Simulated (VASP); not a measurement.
## GaN: single point with PBE

**What was measured.**

From “Studying electronic properties in GaN without electrical contacts using γ-γ vs e−-γ Perturbed Angular Correlations”, 2019, pmc:6823545, for a bulk crystal of GaN: band gap 3.503 ± 0.005 eV (direct).

GaN:

```
Ga N
1.0
     0.00000    0.00000    5.24303
     3.21843   -5.57448    0.00000
     3.21843    5.57448    0.00000
Ga N
8 8
Cartesian
  1.6092 -0.9291 5.2385
  3.2184 -3.7163 5.2385
  3.2184 1.8582 5.2385
  4.8276 -0.9291 5.2385
  3.2184 -1.8582 2.6170
  1.6092 0.9291 2.6170
  4.8276 0.9291 2.6170
  3.2184 3.7163 2.6170
  1.6092 -0.9291 1.9707
  3.2184 -3.7163 1.9707
  3.2184 1.8582 1.9707
  4.8276 -0.9291 1.9707
  3.2184 -1.8582 4.5922
  1.6092 0.9291 4.5922
  4.8276 0.9291 4.5922
  3.2184 3.7163 4.5922
```

```yaml
Program: VASP 6.6.1
Task: single point
Functional: PBE
Potentials_or_basis: VASP PAW PBE potentials, release 64 (Ga_d, N)
Cutoff: 520 eV
k_mesh: 3 × 3 × 3
Occupations: gaussian, width 0.01 eV
Spin: no spin polarisation
Dipole_correction: no
Further_INCAR_settings: LREAL = Auto; ALGO = Normal; EDIFF = 1e-07; NBANDS = 86
```

- Pressure: 0.0 GPa
- Band gap on the k mesh: 1.71 eV

Levels at points of the mesh, in eV from the valence-band top:
```tsv
k point	band 68	band 69	band 70	band 71	band 72	band 73	band 74	band 75	band 76	band 77
(0.00, 0.00, 0.00)	-0.96	-0.96	-0.04	0.00	0.00	1.71	4.06	4.98	4.98	4.98
```

Run time: 5.5 min on 1 thread of Intel Xeon 8259CL (shared host), peak memory 0.32 GiB.

Measured gap of GaN: 3.503 eV (direct; quoted in “Studying electronic properties in GaN without electrical contacts using γ-γ vs e−-γ Perturbed Angular Correlations”, 2019, pmc:6823545). This calculation gives 1.71 eV (-1.79 eV). So large a miss can be the level of theory's own, or it may mean another phase, state or a wrong row. Spin-orbit coupling on Ga is left out. The value is that of PBE, without temperature or zero-point motion. Semilocal functionals fall short of measured gaps as a rule.
